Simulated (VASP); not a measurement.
# ZnCu: X-ray absorption with a core hole, part 3 of 3

Aim: an X-ray absorption edge of ZnCu by the supercell core-hole method. The cell has space group Pm-3m. The start is a cell from a database of measured crystal structures.

VASP 6.6.1, plane waves and PAW; the level of theory is named at each step.

Still holding for the runs below: The k-mesh is coarse for a metal.

So far. Step 3 (K edge, Wyckoff site Zn b, full hole, excited electron …): The smoothed xx curve reaches a tenth of its top at about 9529 eV.

## Step 4: K edge, Wyckoff site Zn b, no hole (continued)

Level of this step: supercell core-hole method, PBE, no hole; plane waves and PAW (Zn, Zn, Cu) (VASP).

OUTCAR, selected parts (step 4):

```text
 Found      4 irreducible k-points:

   NELECT =     184.0000    total number of electrons

 the core state eigenenergies are
   1-  1s  -9516.3516  2s  -1149.9137  2p   -995.5666  3s   -120.8053  3p    -74.9578

   2-  1s  -9516.3516  2s  -1149.9137  2p   -995.5666  3s   -120.8053  3p    -74.9578

   3-  1s  -9516.3516  2s  -1149.9137  2p   -995.5666  3s   -120.8053  3p    -74.9578

   4-  1s  -9516.3517  2s  -1149.9137  2p   -995.5667  3s   -120.8053  3p    -74.9578

   5-  1s  -9516.3516  2s  -1149.9137  2p   -995.5666  3s   -120.8053  3p    -74.9578

   6-  1s  -9516.3517  2s  -1149.9137  2p   -995.5667  3s   -120.8053  3p    -74.9578

   7-  1s  -9516.3517  2s  -1149.9137  2p   -995.5667  3s   -120.8053  3p    -74.9578

   8-  1s  -9516.3519  2s  -1149.9139  2p   -995.5668  3s   -120.8054  3p    -74.9579

   9-  1s  -8843.6839  2s  -1055.9772  2p   -910.4416  3s   -107.5512  3p    -64.9171

  10-  1s  -8843.6839  2s  -1055.9772  2p   -910.4416  3s   -107.5512  3p    -64.9171

  11-  1s  -8843.6839  2s  -1055.9772  2p   -910.4416  3s   -107.5512  3p    -64.9171

  12-  1s  -8843.6839  2s  -1055.9772  2p   -910.4416  3s   -107.5512  3p    -64.9171

  13-  1s  -8843.6839  2s  -1055.9772  2p   -910.4416  3s   -107.5512  3p    -64.9171

  14-  1s  -8843.6839  2s  -1055.9772  2p   -910.4416  3s   -107.5512  3p    -64.9171

  15-  1s  -8843.6839  2s  -1055.9772  2p   -910.4416  3s   -107.5512  3p    -64.9171

  16-  1s  -8843.6839  2s  -1055.9772  2p   -910.4416  3s   -107.5512  3p    -64.9171

 E-fermi :   5.5051

 k-point     1 :       0.0000    0.0000    0.0000
  band No.  band energies     occupation
    ...
     89       3.6542      2.00000
     90       3.6542      2.00000
     91       3.6542      2.00000
     92       3.6542      2.00000
     93       3.6542      2.00000
     94       7.2945      0.00000
     95       7.2945      0.00000
     96       7.2945      0.00000
     97       7.6439      0.00000
     98       7.6439      0.00000
    ...

 k-point     2 :       0.3333    0.0000    0.0000
  band No.  band energies     occupation
    ...
     89       3.6105      2.00000
     90       3.6105      2.00000
     91       4.7936      2.00000
     92       4.8977      2.00000
     93       4.8977      2.00000
     94       7.1132      0.00000
     95       7.1132      0.00000
     96       7.4574      0.00000
     97       7.8611      0.00000
     98       8.1070      0.00000
    ...

  Total        3.7520260      3.7520260      3.7520260     -0.0000000     -0.0000000     -0.0000000
  in kB       29.4191783     29.4191783     29.4191783     -0.0000000     -0.0000000     -0.0000000
  external PRESSURE =      29.4191783 kB  Pullay stress =       0.0000000 kB

 POSITION                                       TOTAL-FORCE (eV/Angst)
 -----------------------------------------------------------------------------------
      1.47250      1.47250      1.47250        -0.000000     -0.000000      0.000000
      1.47250      1.47250      4.41750        -0.000000     -0.000000      0.000000
      1.47250      4.41750      1.47250        -0.000000     -0.000000      0.000000
      1.47250      4.41750      4.41750        -0.000000     -0.000000      0.000000
      4.41750      1.47250      1.47250        -0.000000     -0.000000      0.000000
      4.41750      1.47250      4.41750        -0.000000     -0.000000      0.000000
      4.41750      4.41750      1.47250        -0.000000     -0.000000      0.000000
      4.41750      4.41750      4.41750        -0.000000     -0.000000      0.000000
      0.00000      0.00000      0.00000        -0.000017     -0.000017     -0.000017
      0.00000      0.00000      2.94500        -0.000017     -0.000017      0.000017
      0.00000      2.94500      0.00000        -0.000017      0.000017     -0.000017
      0.00000      2.94500      2.94500        -0.000017      0.000017      0.000017
      2.94500      0.00000      0.00000         0.000017     -0.000017     -0.000017
      2.94500      0.00000      2.94500         0.000017     -0.000017      0.000017
      2.94500      2.94500      0.00000         0.000017      0.000017     -0.000017
      2.94500      2.94500      2.94500         0.000017      0.000017      0.000017
 -----------------------------------------------------------------------------------
    total drift:                               -0.000000      0.000000      0.000000

  FREE ENERGIE OF THE ION-ELECTRON SYSTEM (eV)
  ---------------------------------------------------
  free  energy   TOTEN  =       -39.3970531734 eV

  energy  without entropy=      -39.3821393562  energy(sigma->0) =      -39.38959626

[... 9 parts as in an earlier step ...]

[... 2 further parts left out ...]
```

This step gave:

```
free energy (TOTEN)     : -39.40 eV
energy at zero smearing : -39.39 eV
Fermi energy            : 5.505 eV
pressure                : 2.942 GPa
```

Smoothed further by a Gaussian, to a width of roughly 2 to 2.4 eV in all; heights scale with one over the cell volume; the energy axis is the program's own, and the fall at its high end is where NBANDS ends. The imaginary dielectric function times 10^5, xx by photon energy; read off at these points:

photon energy (eV), imaginary dielectric function times 10^5, xx and a bar:
```
   9526.0     0.0000 
   9527.4     0.0000 
   9528.7     0.0007 #
   9529.4     0.0022 ##
   9530.7     0.0066 #####
   9532.1     0.0078 ######
   9533.4     0.0120 #########
   9534.1     0.0149 ###########
   9535.4     0.0188 ##############
   9536.8     0.0223 #################
   9538.1     0.0276 #####################
   9538.8     0.0281 #####################
   9539.5     0.0268 ####################
   9540.1     0.0246 ##################
   9541.5     0.0263 ####################
   9542.8     0.0294 ######################
   9544.2     0.0244 ##################
   9545.5     0.0283 #####################
   9546.2     0.0348 ##########################
   9546.9     0.0401 ##############################
   9547.5     0.0393 #############################
   9548.9     0.0217 ################
   9550.2     0.0149 ###########
   9550.9     0.0163 ############
   9552.2     0.0216 ################
   9553.6     0.0230 #################
   9554.9     0.0229 #################
   9556.2     0.0266 ####################
   9556.9     0.0259 ###################
   9558.3     0.0195 ###############
   9559.6     0.0186 ##############
   9561.0     0.0236 ##################
   9562.3     0.0326 ########################
   9563.0     0.0345 ##########################
   9564.3     0.0270 ####################
   9565.7     0.0105 ########
   9567.0     0.0013 #
   9567.7     0.0003 
   9569.0     0.0000 
   9570.4     0.0000
```

The smoothed xx curve reaches a tenth of its top at about 9530 eV.

## Step 5: Summary

This step: supercell core-hole method, PBE; plane waves and PAW (VASP 6.6.1).

No new run; the numbers come from the runs before.

Core-hole runs:

| site | hole | cost (core minutes) |
| --- | --- | --- |
| Zn b | full hole, excited electron kept | 7.6 |
| Zn b | no hole | 7.6 |

## Step 6: Results

* K edge of Zn b, full hole, excited electron kept: xx reaches a tenth of its top at 9529.5 eV on the program's axis; share within the next 5 eV of the next 20 eV: 13 %
* K edge of Zn b, no hole: xx reaches a tenth of its top at 9529.9 eV on the program's axis; share within the next 5 eV of the next 20 eV: 11 %

The Zn K edge, for light polarised along x, reaches a tenth of its top at 9529.5 eV on the program's axis. That mark passes over any weaker pre-edge, and only dipole transitions enter. The electron from the core stays in the cell and fills some of the lowest empty states. Whether the program still counts those as final states wasn't checked, so features at and just under the onset are in doubt. Share of the first 20 eV of absorption that lies within 5 eV of the onset: 11 % with no hole and 13 % with full hole, excited electron kept. The hole draws weight to the edge. One site of the element was run (Wyckoff letter b). With 16 atoms and a 3×3×3 mesh the peak shapes still carry the imprint of the mesh, and the holes are close enough to feel one another. The fall at the high end is where NBANDS ends. The other core electrons stay frozen, so neither the program's energy axis nor the change of TOTEN is an excitation energy; spectra are aligned at the onset when set beside measurement. The given cell is kept, although it stands at +3.2 GPa at PBE and ENCUT = 400 eV, which holds the mismatch of the given cell with this functional and any basis-set error. Not tabulated here, as repeats of values shown or as unfit to read for their mesh, reference level or band range: core levels (K edge).

Measured cost of this study's runs, whether or not they are used above (VASP, PBE, ZnCu, 16 atoms, k-mesh 3×3×3, cutoff 400 eV), all on 8 MPI ranks of AMD EPYC 7R43 (Zen 3), shared host:

| run | wall time |
| --- | --- |
| SCF | 24 s |
| SCF and core-level spectrum, with a core hole | 57 s |
| SCF and core-level spectrum | 57 s |

[Lines on the potential files, build, host, timing and source positions are cut from VASP's logs without a mark.]

[Logs are printed without paths, hosts, clocks, repeated set-up lines and the standing remarks that a program may print on its own settings, such as how far it seeks lower states.]

[Hosts, paths, dates, database ids (printed as entryN), source tags and the programs' standing remarks are cut or masked in the printed files.]
